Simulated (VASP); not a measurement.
# ZrNi5 (F-43m) in VASP: single point with r2SCAN

Aim: the single point of ZrNi5 with r2SCAN.

All numbers are computed with VASP 6.6.1; they aren't measurements. Logs are shortened: lines on timing, memory, paths and dates and some standing lists are left out, and cuts for length are marked.

## Step 1: The cell of the first run

The structure is cubic, space group F-43m (No. 216). The conventional cell has a = 6.648 Å, b = 6.648 Å, c = 6.648 Å, α = 90.00°, β = 90.00°, γ = 90.00°. Within 3.6 Å of Zr (site symmetry -43m) lie 16 Ni at 2.76 to 2.88 Å. Within 3.6 Å of Ni (site symmetry -43m) lie 12 Ni at 2.75 Å and 4 Zr at 2.88 Å. Ni (site symmetry 3m) has 9 Ni at 2.32 to 2.75 Å and 3 Zr at 2.76 Å within 3.1 Å.

## Step 2: Single point, r2SCAN, collinear spin, ferromagnetic start

File POSCAR:

```
ZrNi5
1.0
    0.0000000000      3.3239555440      3.3239555440
    3.3239555440      0.0000000000      3.3239555440
    3.3239555440      3.3239555440      0.0000000000
Zr Ni
1 5
Direct
    0.0000000000      0.0000000000      0.0000000000
    0.7500000000      0.7500000000      0.7500000000
    0.3765020911      0.8704937268      0.3765020911
    0.3765020911      0.3765020911      0.8704937268
    0.3765020911      0.3765020911      0.3765020911
    0.8704937268      0.3765020911      0.3765020911
```

File INCAR.step1:

```
SYSTEM = ZrNi5
PREC     = Accurate       ! precision mode
ENCUT    = 520            ! plane-wave cutoff, eV
ISMEAR   = 0              ! smearing method
SIGMA    = 0.1            ! smearing width, eV
LREAL    = .FALSE.        ! projectors in reciprocal space
LASPH    = .TRUE.         ! aspherical terms in the spheres
NELM     = 150            ! most SCF steps
ISPIN    = 2              ! spin polarisation
MAGMOM   = -0.13 0.76 0.35 0.35 0.35 0.35 ! initial moments
LMAXMIX  = 4              ! l up to which the mixer works
NBANDS   = 44             ! bands
GGA      = PE             ! functional
ALGO     = Normal         ! electronic algorithm
EDIFF    = 1E-4           ! SCF threshold, eV
LWAVE    = .TRUE.         ! write WAVECAR
LCHARG   = .FALSE.        ! write CHGCAR
```

File INCAR.step2:

```
SYSTEM = ZrNi5
PREC     = Accurate       ! precision mode
ENCUT    = 520            ! plane-wave cutoff, eV
EDIFF    = 1E-6           ! SCF threshold, eV
ISMEAR   = 0              ! smearing method
SIGMA    = 0.1            ! smearing width, eV
LREAL    = .FALSE.        ! projectors in reciprocal space
LASPH    = .TRUE.         ! aspherical terms in the spheres
NELM     = 150            ! most SCF steps
ALGO     = Normal         ! electronic algorithm
ISIF     = 2              ! what is computed and relaxed
LWAVE    = .FALSE.        ! write WAVECAR
LCHARG   = .TRUE.         ! write CHGCAR
ISPIN    = 2              ! spin polarisation
MAGMOM   = -0.13 0.76 0.35 0.35 0.35 0.35 ! initial moments
LORBIT   = 11             ! projections on sites
LMAXMIX  = 4              ! l up to which the mixer works
METAGGA  = R2SCAN         ! meta-GGA
LMIXTAU  = .TRUE.       
LELF     = .TRUE.         ! ELF
LVHAR    = .TRUE.       
NBANDS   = 44             ! bands
ISTART   = 1
```

File KPOINTS:

```
Automatic mesh
0
G
  10 10 10
  0 0 0
```

Potentials or basis: VASP PAW PBE potentials, release 64 (Zr_sv, Ni).

Run with:

```
> cat potpaw_PBE.64/Zr_sv/POTCAR potpaw_PBE.64/Ni/POTCAR > POTCAR
> cp INCAR.step1 INCAR
> mpirun -np 1 vasp_std > vasp.out
> cp INCAR.step2 INCAR
> mpirun -np 1 vasp_std > vasp.out
```

OUTCAR:

```text
SYSTEM = ZrNi5
   PREC = Accurate
   ENCUT = 520
   EDIFF = 1E-6
   ISMEAR = 0
   LREAL = .FALSE.
   LASPH = .TRUE.
   NELM = 150
   ISIF = 2
   ISPIN = 2
   LORBIT = 11
   METAGGA = R2SCAN
   ISTART = 1

 ion  position               nearest neighbor table
   1  0.000  0.000  0.000-   3 2.76   6 2.76   4 2.76   6 2.76   3 2.76   4 2.76   5 2.76   5 2.76
                             5 2.76   3 2.76   4 2.76   6 2.76   2 2.88   2 2.88   2 2.88   2 2.88
   2  0.750  0.750  0.750-   4 2.75   3 2.75   6 2.75   5 2.75   5 2.75   5 2.75   3 2.75   3 2.75
                             6 2.75   4 2.75   4 2.75   6 2.75   1 2.88   1 2.88   1 2.88   1 2.88
   3  0.377  0.870  0.377-   4 2.32   5 2.32   6 2.32   4 2.38   5 2.38   6 2.38   2 2.75   2 2.75
                             2 2.75   1 2.76   1 2.76   1 2.76
   4  0.377  0.377  0.870-   3 2.32   5 2.32   6 2.32   5 2.38   3 2.38   6 2.38   2 2.75   2 2.75
                             2 2.75   1 2.76   1 2.76   1 2.76
   5  0.377  0.377  0.377-   3 2.32   4 2.32   6 2.32   4 2.38   3 2.38   6 2.38   2 2.75   2 2.75
                             2 2.75   1 2.76   1 2.76   1 2.76
   6  0.870  0.377  0.377-   3 2.32   4 2.32   5 2.32   5 2.38   4 2.38   3 2.38   2 2.75   2 2.75
                             2 2.75   1 2.76   1 2.76   1 2.76

  LATTYP: Found a face centered cubic cell.
 ALAT       =     6.6479110880

  Lattice vectors:

 A1 = (   0.0000000000,   3.3239555440,   3.3239555440)
 A2 = (   3.3239555440,   0.0000000000,   3.3239555440)
 A3 = (   3.3239555440,   3.3239555440,   0.0000000000)

Analysis of symmetry for initial positions (statically):
=====================================================================
 Subroutine PRICEL returns:
 Original cell was already a primitive cell.

 Routine SETGRP: Setting up the symmetry group for a
 face centered cubic supercell.

 Subroutine GETGRP returns: Found 24 space group operations
 (whereof 24 operations were pure point group operations)
 out of a pool of 48 trial point group operations.

The static configuration has the point symmetry T_d .

Analysis of symmetry for dynamics (positions and initial velocities):
=====================================================================
 Subroutine PRICEL returns:
 Original cell was already a primitive cell.

 Routine SETGRP: Setting up the symmetry group for a
 face centered cubic supercell.

 Subroutine GETGRP returns: Found 24 space group operations
 (whereof 24 operations were pure point group operations)
 out of a pool of 48 trial point group operations.

The dynamic configuration has the point symmetry T_d .

Analysis of structural, dynamic, and magnetic symmetry:
=====================================================================
 Subroutine PRICEL returns:
 Original cell was already a primitive cell.

 Routine SETGRP: Setting up the symmetry group for a
 face centered cubic supercell.

 Subroutine GETGRP returns: Found 24 space group operations
 (whereof 24 operations were pure point group operations)
 out of a pool of 48 trial point group operations.

The overall configuration has the point symmetry T_d .

 Subroutine INISYM returns: Found 24 space group operations
 (whereof 24 operations are pure point group operations),
 and found     1 'primitive' translations

----------------------------------------------------------------------------------------

                                     Primitive cell

  volume of cell :      73.4506

  direct lattice vectors                    reciprocal lattice vectors
     0.000000000  3.323955544  3.323955544    -0.150423191  0.150423191  0.150423191
     3.323955544  0.000000000  3.323955544     0.150423191 -0.150423191  0.150423191
     3.323955544  3.323955544  0.000000000     0.150423191  0.150423191 -0.150423191

  length of vectors
     4.700783011  4.700783011  4.700783011     0.260540610  0.260540610  0.260540610

  position of ions in fractional coordinates (direct lattice)
     0.000000000  0.000000000  0.000000000
     0.750000000  0.750000000  0.750000000
     0.376502091  0.870493727  0.376502091
     0.376502091  0.376502091  0.870493727
     0.376502091  0.376502091  0.376502091
     0.870493727  0.376502091  0.376502091

  ion indices of the primitive-cell ions
   primitive index   ion index
                 1           1
                 2           2
                 3           3
[... 58 lines left out ...]
   number of dos      NEDOS =    301   number of ions     NIONS =      6
   total plane-waves  NPLWV =  46656
   dimension x,y,z NGX =    36 NGY =   36 NGZ =   36
   dimension x,y,z NGXF=    72 NGYF=   72 NGZF=   72
   ions per type =               1   5
   NGX,Y,Z   is equivalent  to a cutoff of  12.73, 12.73, 12.73 a.u.
   NGXF,Y,Z  is equivalent  to a cutoff of  25.46, 25.46, 25.46 a.u.
 SYSTEM =  ZrNi5
   PREC   = accura    normal or accurate (medium, high low for compatibility)
   ISTART =      1    job   : 0-new  1-cont  2-samecut
   ICHARG =      0    charge: 1-file 2-atom 10-const
   ISPIN  =      2    spin polarized calculation?
   LNONCOLLINEAR =      F non collinear calculations
   LSORBIT =      F    spin-orbit coupling
   LASPH  =      T    aspherical Exc in radial PAW
   ENCUT  =  520.0 eV  38.22 Ry    6.18 a.u.   8.74  8.74  8.74*2*pi/ulx,y,z
   NELM   =    150;   NELMIN=  2; NELMDL=  0     # of ELM steps
   EDIFF  = 0.1E-05   stopping-criterion for ELM
   LREAL  =      F    real-space projection
   EDIFFG = 0.1E-04   stopping-criterion for IOM
   NSW    =      0    number of steps for IOM
   IBRION =     -1    ionic relax: 0-MD 1-quasi-New 2-CG
   NFREE  =      0    steps in history (QN), initial steepest desc. (CG)
   ISIF   =      2    stress and relaxation
   ISYM   =      2    0-nonsym 1-usesym 2-fastsym
   POTIM  = 0.5000    time-step for ionic-motion
   TEBEG  =    0.0;   TEEND  =   0.0 temperature during run
   PSTRESS=    0.0 pullay stress
   NELECT =      62.0000    total number of electrons
   NUPDOWN=      -1.0000    fix difference up-down
   EMIN   =  10.00;   EMAX   =-10.00  energy-range for DOS
   EFERMI =   0.00;   METHOD = LEGACY
   ISMEAR =     0;   SIGMA  =   0.10  broadening in eV -4-tet -1-fermi 0-gaus
   EFERMI_NEDOS =   21; number of points for ismear=-14 and -15
   IALGO  =     38    algorithm
   IMIX   =      4    mixing-type and parameters
     AMIX     =   0.40;   BMIX     =  1.00
     AMIX_MAG =   1.60;   BMIX_MAG =  1.00
  volume/ion in A,a.u.               =      12.24        82.61
  Fermi-wavevector in a.u.,A,eV,Ry     =   1.547178  2.923742 32.569065  2.393759
  Thomas-Fermi vector in A             =   2.652308
   LORBIT       =     11    0 simple, 1 ext, 2 COOP (PROOUT), +10 PAW based schemes
   METAGGA = R2SCAN    functional components
   LHFCALC =     F    Hartree Fock is set to
   AEXX    =    0.0000 exact exchange contribution
   IVDW    =     0    specifies the selected vdW correction
   LEPSILON=     F    determine dielectric tensor
   LRPA    =     F    only Hartree local field effects (RPA)
 spin polarized calculation
 Gauss-broadening in eV      SIGMA  =   0.10
  energy-cutoff  :      520.00
  volume of cell :       73.45
 maximum number of plane-waves:      2006
   NGX = 17   NGY = 17   NGZ = 17

 number of electron      62.0000027 magnetization       1.5125713

 Free energy of the ion-electron system (eV)
  ---------------------------------------------------
  ext. energy  EPLUGINS =         0.00000000
  ---------------------------------------------------
  free energy    TOTEN  =       -84.34104256 eV

  energy without entropy =      -84.32092162  energy(sigma->0) =      -84.33098209

 E-fermi :   9.6855     XC(G=0): -14.0137

 val. band max:        9.6800217081   @ k =   0.4000   0.4000   0.0000
 cond. band min:       9.6888039174   @ k =  -0.4000   0.4000   0.1000
 fundamental gap:      0.0087822092
 Fermi energy:         9.6855436027

 spin component 1

 k-point     1 :       0.0000    0.0000    0.0000
  band No.  band energies     occupation
      1     -40.5820      1.00000
      2     -17.9475      1.00000
      3     -17.9475      1.00000
      4     -17.9475      1.00000
      5       1.0202      1.00000
      6       4.6848      1.00000
[... 1093 lines left out ...]
     42      19.4888      0.00000
     43      20.6838      0.00000

 [... further k-points ...]

 spin component 2

 k-point     1 :       0.0000    0.0000    0.0000
  band No.  band energies     occupation
      1     -40.6725      1.00000
      2     -18.0546      1.00000
      3     -18.0546      1.00000
      4     -18.0546      1.00000
      5       0.8667      1.00000
      6       4.8126      1.00000
[... 1093 lines left out ...]
     42      19.5702      0.00000
     43      20.7568      0.00000

 [... further k-points ...]

 [bands above 43 left out]

------------------------ aborting loop because EDIFF is reached ----------------------------------------

  FORCE on cell =-STRESS in cart. coord.  units (eV):
  Direction    XX          YY          ZZ          XY          YZ          ZX
  --------------------------------------------------------------------------------------
  -------------------------------------------------------------------------------------
  Total       -0.0008686     -0.0008686     -0.0008686      0.0000000     -0.0000000      0.0000000
  in kB       -0.0189464     -0.0189464     -0.0189464      0.0000000     -0.0000000      0.0000000
  external PRESSURE =      -0.0189464 kB  Pullay stress =       0.0000000 kB

 VOLUME and BASIS-vectors are now :
 -----------------------------------------------------------------------------
  energy-cutoff  :      520.00
  volume of cell :       73.45
      direct lattice vectors                 reciprocal lattice vectors
     0.000000000  3.323955544  3.323955544    -0.150423191  0.150423191  0.150423191
     3.323955544  0.000000000  3.323955544     0.150423191 -0.150423191  0.150423191
     3.323955544  3.323955544  0.000000000     0.150423191  0.150423191 -0.150423191

 POSITION                                       TOTAL-FORCE (eV/Angst)
 -----------------------------------------------------------------------------------
      0.00000      0.00000      0.00000        -0.000000     -0.000000     -0.000000
      4.98593      4.98593      4.98593        -0.000000     -0.000000     -0.000000
      4.14496      2.50295      4.14496         0.012923     -0.012923      0.012923
      4.14496      4.14496      2.50295         0.012923      0.012923     -0.012923
      2.50295      2.50295      2.50295        -0.012923     -0.012923     -0.012923
      2.50295      4.14496      4.14496        -0.012923      0.012923      0.012923
 -----------------------------------------------------------------------------------
    total drift:                               -0.000004     -0.000004     -0.000004

  FREE ENERGIE OF THE ION-ELECTRON SYSTEM (eV)
  ---------------------------------------------------
  free  energy   TOTEN  =       -84.3410425575 eV

  energy  without entropy=      -84.3209216173  energy(sigma->0) =      -84.33098209

 total charge

# of ion       s       p       d       tot
------------------------------------------
    1        2.196   6.007   1.533   9.736
    2        0.464   0.388   8.300   9.152
    3        0.577   0.566   8.380   9.524
    4        0.577   0.566   8.380   9.524
    5        0.577   0.566   8.380   9.524
    6        0.577   0.566   8.380   9.524
--------------------------------------------------
tot          4.970   8.659  43.353  56.982

 magnetization (x)

# of ion       s       p       d       tot
------------------------------------------
    1       -0.007  -0.009  -0.109  -0.125
    2        0.006  -0.022   0.657   0.642
    3        0.001  -0.023   0.312   0.290
    4        0.001  -0.023   0.312   0.290
    5        0.001  -0.023   0.312   0.290
    6        0.001  -0.023   0.312   0.290
--------------------------------------------------
tot          0.003  -0.122   1.797   1.678
```

Wall time 43 min (1 thread of Intel Xeon 8259CL, shared host); peak memory 0.41 GiB.

Results:

```
Free energy                                           : -84.3410 eV
Pressure                                              : 0.0 GPa
Largest force                                         : 0.022 eV/Å
Net moment                                            : 1.51 μB per cell
Site moments                                          : Zr -0.12; Ni +0.64, +0.29 (each value once) μB
Valence electrons inside the program's atomic spheres : Zr 9.74; Ni 9.15, 9.52 (each value once)
```

Forces on the atoms (eV/Å):
```
Zr   0.000  0.000  0.000
Ni   0.000  0.000  0.000
Ni   0.013 -0.013  0.013
Ni   0.013  0.013 -0.013
Ni  -0.013 -0.013 -0.013
Ni  -0.013  0.013  0.013
```

Caveat: the PAW data sets were made with another functional, which shifts forces and pressure a little.
